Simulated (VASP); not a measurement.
# Si (P6_3/mmc) in VASP: a series of runs

The runs below take Si through single point, with PBE.

Everything below comes from runs of VASP 6.6.1. Logs are shortened: lines on timing, memory, paths and dates and some standing lists are left out, and cuts for length are marked.

## 1. The cell of the first run

The structure is hexagonal, space group P6_3/mmc (No. 194). The conventional cell has a = 4.159 Å, b = 4.159 Å, c = 5.856 Å, α = 90.00°, β = 90.00°, γ = 120.00°. Within 2.9 Å of Si (site symmetry 3m) lie 4 Si at 2.19 to 2.51 Å.

## 2. Single point, PBE (strain +0.080 along x and y, -0.080 along z)

INCAR reads:

```
ALGO = Normal
EDIFF = 1E-6
ENCUT = 500
GGA = PE
GGA_COMPAT = F
ISIF = 2
ISMEAR = 0
LASPH = T
LCHARG = F
LREAL = F
LWAVE = F
NBANDS = 16
NELM = 120
PREC = Accurate
SIGMA = 0.05
```

KPOINTS reads:

```
k-points
0
Gamma
  12 12 6
```

POSCAR reads:

```
Si
1.0
    4.1593830907      0.0000000000      0.0000000000
   -2.0796915454      3.6021314206      0.0000000000
    0.0000000000      0.0000000000      5.8558208857
Si
4
Direct
    0.3333333333      0.6666666667      0.0629309399
    0.6666666667      0.3333333333      0.5629309399
    0.3333333333      0.6666666667      0.4370690601
    0.6666666667      0.3333333333      0.9370690601
```

Potentials or basis: VASP PAW PBE potentials, release 64 (Si).

Run with:

```
cat potpaw_PBE.64/Si/POTCAR > POTCAR
mpirun -np 1 vasp_std > vasp.out
```

OUTCAR:

```text
EDIFF = 1E-6
   ENCUT = 500
   GGA = PE
   ISIF = 2
   ISMEAR = 0
   LASPH = T
   LREAL = F
   NELM = 120
   PREC = Accurate

 ion  position               nearest neighbor table
   1  0.333  0.667  0.063-   3 2.19   4 2.51   4 2.51   4 2.51
   2  0.667  0.333  0.563-   4 2.19   3 2.51   3 2.51   3 2.51
   3  0.333  0.667  0.437-   1 2.19   2 2.51   2 2.51   2 2.51
   4  0.667  0.333  0.937-   2 2.19   1 2.51   1 2.51   1 2.51

  LATTYP: Found a hexagonal cell.
 ALAT       =     4.1593830907
 C/A-ratio  =     1.4078580304

  Lattice vectors:

 A1 = (   4.1593830907,   0.0000000000,   0.0000000000)
 A2 = (  -2.0796915454,   3.6021314206,   0.0000000000)
 A3 = (   0.0000000000,   0.0000000000,   5.8558208857)

Analysis of symmetry for initial positions (statically):
=====================================================================
 Subroutine PRICEL returns:
 Original cell was already a primitive cell.

 Routine SETGRP: Setting up the symmetry group for a
 hexagonal supercell.

 Subroutine GETGRP returns: Found 24 space group operations
 (whereof 12 operations were pure point group operations)
 out of a pool of 24 trial point group operations.

The static configuration has the point symmetry D_3d.
 The point group associated with its full space group is D_6h.

Analysis of symmetry for dynamics (positions and initial velocities):
=====================================================================
 Subroutine PRICEL returns:
 Original cell was already a primitive cell.

 Routine SETGRP: Setting up the symmetry group for a
 hexagonal supercell.

 Subroutine GETGRP returns: Found 24 space group operations
 (whereof 12 operations were pure point group operations)
 out of a pool of 24 trial point group operations.

The dynamic configuration has the point symmetry D_3d.
 The point group associated with its full space group is D_6h.

 Subroutine INISYM returns: Found 24 space group operations
 (whereof 12 operations are pure point group operations),
 and found     1 'primitive' translations

----------------------------------------------------------------------------------------

                                     Primitive cell

  volume of cell :      87.7357

  direct lattice vectors                    reciprocal lattice vectors
     4.159383091  0.000000000  0.000000000     0.240420269  0.138806707  0.000000000
    -2.079691545  3.602131421  0.000000000     0.000000000  0.277613414  0.000000000
     0.000000000  0.000000000  5.855820886     0.000000000  0.000000000  0.170770251

  length of vectors
     4.159383091  4.159383091  5.855820886     0.277613414  0.277613414  0.170770251

  position of ions in fractional coordinates (direct lattice)
     0.333333333  0.666666667  0.062930940
     0.666666667  0.333333333  0.562930940
     0.333333333  0.666666667  0.437069060
     0.666666667  0.333333333  0.937069060

  ion indices of the primitive-cell ions
   primitive index   ion index
                 1           1
                 2           2
                 3           3
                 4           4

----------------------------------------------------------------------------------------

 KPOINTS: k-points

Automatic generation of k-mesh.
 Grid dimensions read from file:
 generate k-points for:   12   12    6

 Generating k-lattice:

  Cartesian coordinates                     Fractional coordinates (reciprocal lattice)
     0.020035022  0.011567226  0.000000000     0.083333333 -0.000000000  0.000000000
     0.000000000  0.023134451  0.000000000     0.000000000  0.083333333  0.000000000
     0.000000000  0.000000000  0.028461708     0.000000000  0.000000000  0.166666667

  Length of vectors
     0.023134451  0.023134451  0.028461708

  Shift w.r.t. Gamma in fractional coordinates (k-lattice)
     0.000000000  0.000000000  0.000000000

 Subroutine IBZKPT returns following result:
 ===========================================

 Found     76 irreducible k-points:

 Following reciprocal coordinates:
            Coordinates               Weight
  0.000000  0.000000  0.000000      1.000000
  0.083333 -0.000000  0.000000      6.000000
  0.166667 -0.000000  0.000000      6.000000
  0.250000 -0.000000  0.000000      6.000000
  0.333333 -0.000000  0.000000      6.000000
  0.416667 -0.000000  0.000000      6.000000
[... 16 lines left out ...]
  0.250000 -0.000000  0.166667     12.000000
  0.333333 -0.000000  0.166667     12.000000
 [... further k-points ...]
   k-points           NKPTS =     76   k-points in BZ     NKDIM =     76   number of bands    NBANDS=     16
   number of dos      NEDOS =    301   number of ions     NIONS =      4
   total plane-waves  NPLWV =  43200
   dimension x,y,z NGX =    30 NGY =   30 NGZ =   48
   dimension x,y,z NGXF=    60 NGYF=   60 NGZF=   96
   ions per type =               4
   NGX,Y,Z   is equivalent  to a cutoff of  11.99, 11.99, 13.63 a.u.
   NGXF,Y,Z  is equivalent  to a cutoff of  23.98, 23.98, 27.25 a.u.
 SYSTEM =  unknown system
   PREC   = accura    normal or accurate (medium, high low for compatibility)
   ISTART =      0    job   : 0-new  1-cont  2-samecut
   ICHARG =      2    charge: 1-file 2-atom 10-const
   ISPIN  =      1    spin polarized calculation?
   LNONCOLLINEAR =      F non collinear calculations
   LSORBIT =      F    spin-orbit coupling
   LASPH  =      T    aspherical Exc in radial PAW
   ENCUT  =  500.0 eV  36.75 Ry    6.06 a.u.   7.58  7.58 10.68*2*pi/ulx,y,z
   NELM   =    120;   NELMIN=  2; NELMDL= -5     # of ELM steps
   EDIFF  = 0.1E-05   stopping-criterion for ELM
   LREAL  =      F    real-space projection
   EDIFFG = 0.1E-04   stopping-criterion for IOM
   NSW    =      0    number of steps for IOM
   IBRION =     -1    ionic relax: 0-MD 1-quasi-New 2-CG
   NFREE  =      0    steps in history (QN), initial steepest desc. (CG)
   ISIF   =      2    stress and relaxation
   ISYM   =      2    0-nonsym 1-usesym 2-fastsym
   POTIM  = 0.5000    time-step for ionic-motion
   TEBEG  =    0.0;   TEEND  =   0.0 temperature during run
   PSTRESS=    0.0 pullay stress
   NELECT =      16.0000    total number of electrons
   NUPDOWN=      -1.0000    fix difference up-down
   EMIN   =  10.00;   EMAX   =-10.00  energy-range for DOS
   EFERMI =   0.00;   METHOD = LEGACY
   ISMEAR =     0;   SIGMA  =   0.05  broadening in eV -4-tet -1-fermi 0-gaus
   EFERMI_NEDOS =   21; number of points for ismear=-14 and -15
   IALGO  =     38    algorithm
   IMIX   =      4    mixing-type and parameters
     AMIX     =   0.40;   BMIX     =  1.00
     AMIX_MAG =   1.60;   BMIX_MAG =  1.00
  volume/ion in A,a.u.               =      21.93       148.02
  Fermi-wavevector in a.u.,A,eV,Ry     =   0.928374  1.754372 11.726554  0.861877
  Thomas-Fermi vector in A             =   2.054543
   LORBIT       =      0    0 simple, 1 ext, 2 COOP (PROOUT), +10 PAW based schemes
   GGA     = PE    functional components
   LHFCALC =     F    Hartree Fock is set to
   AEXX    =    0.0000 exact exchange contribution
   IVDW    =     0    specifies the selected vdW correction
   LEPSILON=     F    determine dielectric tensor
   LRPA    =     F    only Hartree local field effects (RPA)
 non-spin polarized calculation
 Gauss-broadening in eV      SIGMA  =   0.05
  energy-cutoff  :      500.00
  volume of cell :       87.74
 maximum number of plane-waves:      2262
   NGX = 15   NGY = 15   NGZ = 21

 number of electron      15.9999999 magnetization

 Free energy of the ion-electron system (eV)
  ---------------------------------------------------
  ext. energy  EPLUGINS =         0.00000000
  ---------------------------------------------------
  free energy    TOTEN  =       -20.60094927 eV

  energy without entropy =      -20.60040407  energy(sigma->0) =      -20.60067667

 E-fermi :   5.0563     XC(G=0):  -9.0289

 val. band max:        5.0420054216   @ k =   0.0000   0.0000   0.3333
 cond. band min:       5.0849004653   @ k =   0.5000  -0.0000   0.0000
 fundamental gap:      0.0428950437
 Fermi energy:         5.0562759503

 k-point     1 :       0.0000    0.0000    0.0000
  band No.  band energies     occupation
      1      -6.5206      2.00000
      2      -3.2495      2.00000
      3      -2.0380      2.00000
      4       3.0116      2.00000
      5       3.0116      2.00000
      6       4.4315      2.00000
[... 8 lines left out ...]
     15      10.2960      0.00000
     16      10.4196      0.00000

 k-point     2 :       0.0833   -0.0000    0.0000
  band No.  band energies     occupation
      1      -6.4567      2.00000
      2      -3.1820      2.00000
      3      -2.0415      2.00000
      4       2.3984      2.00000
      5       2.8905      2.00000
      6       4.5096      2.00000
[... 8 lines left out ...]
     15      10.1120      0.00000
     16      10.3566      0.00000

 k-point     3 :       0.1667   -0.0000    0.0000
  band No.  band energies     occupation
      1      -6.2673      2.00000
      2      -2.9811      2.00000
      3      -2.0846      2.00000
      4       1.5156      2.00000
      5       2.6109      2.00000
      6       3.5554      2.00000
[... 8 lines left out ...]
     15      10.2796      0.00000
     16      10.3673      0.00000

 k-point     4 :       0.2500   -0.0000    0.0000
  band No.  band energies     occupation
      1      -5.9606      2.00000
      2      -2.6534      2.00000
      3      -2.2645      2.00000
      4       0.8626      2.00000
      5       2.3048      2.00000
      6       2.4339      2.00000
[... 8 lines left out ...]
     15      10.8099      0.00000
     16      11.1950      0.00000
[... 324 lines left out ...]
 k-point    22 :       0.1667   -0.0000    0.1667
  band No.  band energies     occupation
      1      -6.1591      2.00000
      2      -3.6956      2.00000
      3      -1.2794      2.00000
      4       1.6995      2.00000
      5       2.7066      2.00000
      6       2.7949      2.00000
[... 8 lines left out ...]
     15      10.0087      0.00000
     16      10.6306      0.00000

 k-point    23 :       0.2500   -0.0000    0.1667
  band No.  band energies     occupation
      1      -5.8539      2.00000
      2      -3.4444      2.00000
      3      -1.4941      2.00000
      4       1.1536      2.00000
      5       1.8026      2.00000
      6       2.4019      2.00000
[... 8 lines left out ...]
     15      10.7290      0.00000
     16      10.9128      0.00000

 k-point    24 :       0.3333   -0.0000    0.1667
  band No.  band energies     occupation
      1      -5.4535      2.00000
      2      -3.2241      2.00000
      3      -1.8176      2.00000
      4       0.8178      2.00000
      5       1.0467      2.00000
      6       2.1498      2.00000
[... 8 lines left out ...]
     15      11.4147      0.00000
     16      11.7899      0.00000

 [... further k-points ...]

------------------------ aborting loop because EDIFF is reached ----------------------------------------

  FORCE on cell =-STRESS in cart. coord.  units (eV):
  Direction    XX          YY          ZZ          XY          YZ          ZX
  --------------------------------------------------------------------------------------
  -------------------------------------------------------------------------------------
  Total       -7.3462716     -7.3462716     11.4782158      0.0000000      0.0000000      0.0000000
  in kB     -134.1532819   -134.1532819    209.6084116      0.0000000      0.0000000      0.0000000
  external PRESSURE =     -19.5660508 kB  Pullay stress =       0.0000000 kB

 VOLUME and BASIS-vectors are now :
 -----------------------------------------------------------------------------
  energy-cutoff  :      500.00
  volume of cell :       87.74
      direct lattice vectors                 reciprocal lattice vectors
     4.159383091  0.000000000  0.000000000     0.240420269  0.138806707  0.000000000
    -2.079691545  3.602131421  0.000000000     0.000000000  0.277613414  0.000000000
     0.000000000  0.000000000  5.855820886     0.000000000  0.000000000  0.170770251

 POSITION                                       TOTAL-FORCE (eV/Angst)
 -----------------------------------------------------------------------------------
     -0.00000      2.40142      0.36851         0.000000     -0.000000     -2.060566
      2.07969      1.20071      3.29642        -0.000000      0.000000     -2.060566
     -0.00000      2.40142      2.55940         0.000000     -0.000000      2.060566
      2.07969      1.20071      5.48731        -0.000000      0.000000      2.060566
 -----------------------------------------------------------------------------------
    total drift:                               -0.000000      0.000000     -0.000000

  FREE ENERGIE OF THE ION-ELECTRON SYSTEM (eV)
  ---------------------------------------------------
  free  energy   TOTEN  =       -20.6009492661 eV

  energy  without entropy=      -20.6004040668  energy(sigma->0) =      -20.60067667
```

Wall time 84 s (1 thread of Intel Xeon Platinum 8488C (Sapphire Rapids), shared host); peak memory 0.22 GiB.

Results:

- Free energy: -20.6009 eV
- Pressure: -2.0 GPa
- Largest force: 2.061 eV/Å
- Band gap on the k mesh: zero (band 8 reaches 5.37 eV, above the bottom of band 9 at 5.01 eV)

Forces on the atoms (eV/Å):
```
Si   0.000  0.000 -2.061
Si   0.000  0.000 -2.061
Si   0.000  0.000  2.061
Si   0.000  0.000  2.061
```

Caveat: the cell differs from its parent crystal (strain +0.080 along x and y, -0.080 along z); forces of over 1 eV/Å act on the atoms, so gaps and moduli don't describe the material at rest.

[end of part 1 of 2]
